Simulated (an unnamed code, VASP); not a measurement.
# K2S in two plane-wave programs, part 2 of 2

Wanted: the spread between two codes on one cell, functional and k mesh.  The cell comes out of the VASP series on this material, whose earlier steps may have relaxed, scaled or displaced it; both programs get it as it stands.

VASP 6.6.1 and the unnamed code.

So far. Step 4 (Comparison): The walks stopped with -0.02 GPa left in the unnamed code and 0.01 GPa in VASP; each walk ends within a tolerance, so the volume difference is uncertain by about these residues over the bulk modulus, most in soft cells.

**5. The unnamed code: relaxation of cell and atoms, PBE**

Level of this step: the unnamed code beside VASP: Kohn-Sham DFT, plane waves, PBE (unnamed code).

The relaxed volume is the usual yardstick between codes: its relative difference is about their pressure difference at one cell divided by the bulk modulus. The cell compared in this pair holds 103.96 Å³, against 98.98 Å³ for the pair before.

input.yaml reads:

```yaml
crystal:
  lattice:
    - [0.0, 3.7320914886, 3.7320914886]
    - [3.7320914886, 0.0, 3.7320914886]
    - [3.7320914886, 3.7320914886, 0.0]
  atoms:
    - { symbol: K, position: [0.75, 0.75, 0.75] }
    - { symbol: K, position: [0.25, 0.25, 0.25] }
    - { symbol: S, position: [0.0, 0.0, 0.0] }
hamiltonian:
  xc: pbe
  pseudopotentials: { kind: paw }
kpoints:
  mp_grid: { grid: [6, 6, 6] }
scf:
  occupations: { method: gaussian, width: 0.03 }
relax:
  f_tol: 0.01
  max_steps: 60
  cell: { stress_tol: 0.05 }
output:
  forces: true
  stress: true
  write_density: true
  write_potential: true
  elf: true
  volumetric_format: npy
```

Launch:

```
dft run input.yaml --threads 4 --pin off --max-ram 9216MiB --backend cpu --events-out ev --progress --plain --runs-dir out
```

Numbers of over 12 decimals in the logs are rounded to 6 here.

The program printed:

```text
[...]
Crystal: 3 atoms, lattice volume = 103.965 Å³
Basis set: ecut = 420 eV, 2085 PW (Γ), exchange–correlation on 72×72×72 points (8 copies of the dense FFT grid, shifted against one another)
Bands: 16, of which v1, the nominal top of the filled ones, is band 12 counted from 1 (11 counted from 0)
Symmetry: 48 space group operations
[...]
k-points: 16 of 216
[...]
--- Relaxed structure (1 steps of the walk, 1 accepted, 1 SCFs on fresh bases) ---
[...]
cell:  # Å, volume = 103.9649 Å³
    - [0.0, 3.7320914886, 3.7320914886]
    - [3.7320914886, 0.0, 3.7320914886]
    - [3.7320914886, 3.7320914886, 0.0]
  atoms:
    - { symbol: K, position: [0.75, 0.75, 0.75] }
    - { symbol: K, position: [0.250000, 0.250000, 0.250000] }
    - { symbol: S, position: [0.0, 0.0, 0.0] }
[key lines of the parts left out:]
SCF converged after 4 iterations
Free energy (F): -3980.859467 eV
Fermi energy:    3.627004 eV
P = ⅓ Tr σ = -0.0097 GPa (-0.097 kbar)
```

Run time: 1.9 s. Hardware: 4 threads of Arm Neoverse N1, shared host; peak memory 0.36 GiB.

**6. VASP: relaxation of cell and atoms, PBE**

The same cell, functional, mesh and smearing now go to VASP, with its own data sets and cutoff.

INCAR reads:

```
SYSTEM = K2S
PREC = Accurate
ENCUT = 450
EDIFF = 1E-06
NELM = 100
ISMEAR = 0
SIGMA = 0.03
LREAL = .FALSE.
ALGO = Normal
GGA = PE
NBANDS = 18
LORBIT = 11
LWAVE = .FALSE.
LCHARG = .FALSE.
KPAR = 4
IBRION = 2
NSW = 50
ISIF = 3
EDIFFG = -0.006
```

POSCAR reads:

```
K2S
1.0
    0.0000000000      3.7320914886      3.7320914886
    3.7320914886      0.0000000000      3.7320914886
    3.7320914886      3.7320914886      0.0000000000
K S
2 1
Direct
    0.7500000000      0.7500000000      0.7500000000
    0.2500000000      0.2500000000      0.2500000000
    0.0000000000      0.0000000000      0.0000000000
```

KPOINTS reads:

```
Automatic mesh
0
Gamma
6 6 6
0 0 0
```

The projector-augmented-wave data sets are K_sv and S (PBE family, release 64).

Launch:

```
mpirun -np 4 vasp_std
```

The program printed:

```text
[banner, memory and clock lines left out]
running    4 mpi-ranks, on    1 nodes
[...]
LDA part: xc-table for (Slater+PW92), standard interpolation
 POSCAR, INCAR and KPOINTS ok, starting setup
[...]
entering main loop
       N       E                     dE             d eps       ncg     rms          rms(c)
DAV:   1     0.141014196192E+03    0.14101E+03   -0.10107E+04   576   0.102E+03
DAV:   2     0.790045220286E+00   -0.14022E+03   -0.13661E+03   628   0.294E+02
DAV:   3    -0.106164589308E+02   -0.11407E+02   -0.11367E+02  1058   0.653E+01
DAV:   4    -0.108615999408E+02   -0.24514E+00   -0.24503E+00   808   0.897E+00
[...]
DAV:  13    -0.942059612349E+01    0.49087E-04   -0.48980E-04   798   0.641E-02    0.734E-03
DAV:  14    -0.942059733930E+01   -0.12158E-05   -0.63502E-06   628   0.149E-02    0.698E-03
DAV:  15    -0.942059736350E+01   -0.24202E-07   -0.93523E-07   568   0.423E-03
   1 F= -.94205974E+01 E0= -.94205974E+01  d E =-.942060E+01
[...]
N       E                     dE             d eps       ncg     rms          rms(c)
DAV:   1    -0.942072788564E+01   -0.13055E-03   -0.29546E-03   754   0.476E-01    0.790E-02
DAV:   2    -0.942063697795E+01    0.90908E-04   -0.29382E-04   872   0.133E-01    0.308E-02
DAV:   3    -0.942061070212E+01    0.26276E-04   -0.77596E-05  1010   0.635E-02    0.247E-02
DAV:   4    -0.942060952090E+01    0.11812E-05   -0.32541E-06   658   0.830E-03    0.118E-02
DAV:   5    -0.942060790434E+01    0.16166E-05   -0.73896E-06   960   0.122E-02    0.305E-03
DAV:   6    -0.942060773947E+01    0.16486E-06   -0.10034E-07   354   0.279E-03
   2 F= -.94206077E+01 E0= -.94206077E+01  d E =-.103760E-04
 trial-energy change:   -0.000010  1 .order   -0.000010   -0.000017   -0.000003
 step:   1.2065(harm=  1.2065)  dis= 0.00000  next Energy=    -9.420608 (dE=-0.104E-04)
 reached required accuracy - stopping structural energy minimisation
```

Hardware: 4 MPI ranks of AMD EPYC 7R43 (Zen 3), shared host.

Parts of OUTCAR (step 6):

```text
  Total        0.0032370      0.0032370      0.0032370      0.0000000      0.0000000     -0.0000000
  in kB        0.0498394      0.0498394      0.0498394      0.0000000      0.0000000     -0.0000000
  external PRESSURE =       0.0498394 kB  Pullay stress =       0.0000000 kB

 POSITION                                       TOTAL-FORCE (eV/Angst)
 -----------------------------------------------------------------------------------
      5.59984      5.59984      5.59984         0.000000      0.000000      0.000000
      1.86661      1.86661      1.86661        -0.000000     -0.000000     -0.000000
      7.46645      3.73323      3.73323         0.000000      0.000000      0.000000
 -----------------------------------------------------------------------------------
    total drift:                                0.000000     -0.000000      0.000000

  FREE ENERGIE OF THE ION-ELECTRON SYSTEM (eV)
  ---------------------------------------------------
  free  energy   TOTEN  =        -9.4206077395 eV

  energy  without entropy=       -9.4206077395  energy(sigma->0) =       -9.42060774

[... 2 parts as in an earlier step ...]

[... 2 further parts left out ...]
[key lines of the parts left out:]
E-fermi :  -0.2751
```

**7. Side by side**

Both answers:

```csv
quantity,unnamed code,VASP,difference
volume (Å³),103.96,104.06,-0.09 %
"edge a after relaxation, in the typed setting (Å)",5.278,5.280,-0.03 %
```

The walks stopped with -0.01 GPa left in the unnamed code and 0.00 GPa in VASP; each walk ends within a tolerance, so the volume difference is uncertain by about these residues over the bulk modulus, most in soft cells.

**8. Outcome**

```
difference in volume (relaxation of cell and atoms, PBEsol) : -0.14 %
difference in volume (relaxation of cell and atoms, PBE)    : -0.091 %
```

The difference in volume is -0.14 % (relaxation of cell and atoms, PBEsol), within the 1.2 % picked in this series as the mark of a large difference, as far as the stopping tolerances let one tell. How closely two codes agree says nothing of how well the functional describes the real material.

[Lines on the potential files, build, host, timing and source positions are cut from VASP's logs without a mark.]

[Logs are printed without paths, hosts, clocks, repeated set-up lines and the standing remarks that a program may print on its own settings, such as how far it seeks lower states.]

[Hosts, paths, dates, database ids (printed as entryN), source tags and the programs' standing remarks are cut or masked in the printed files.]
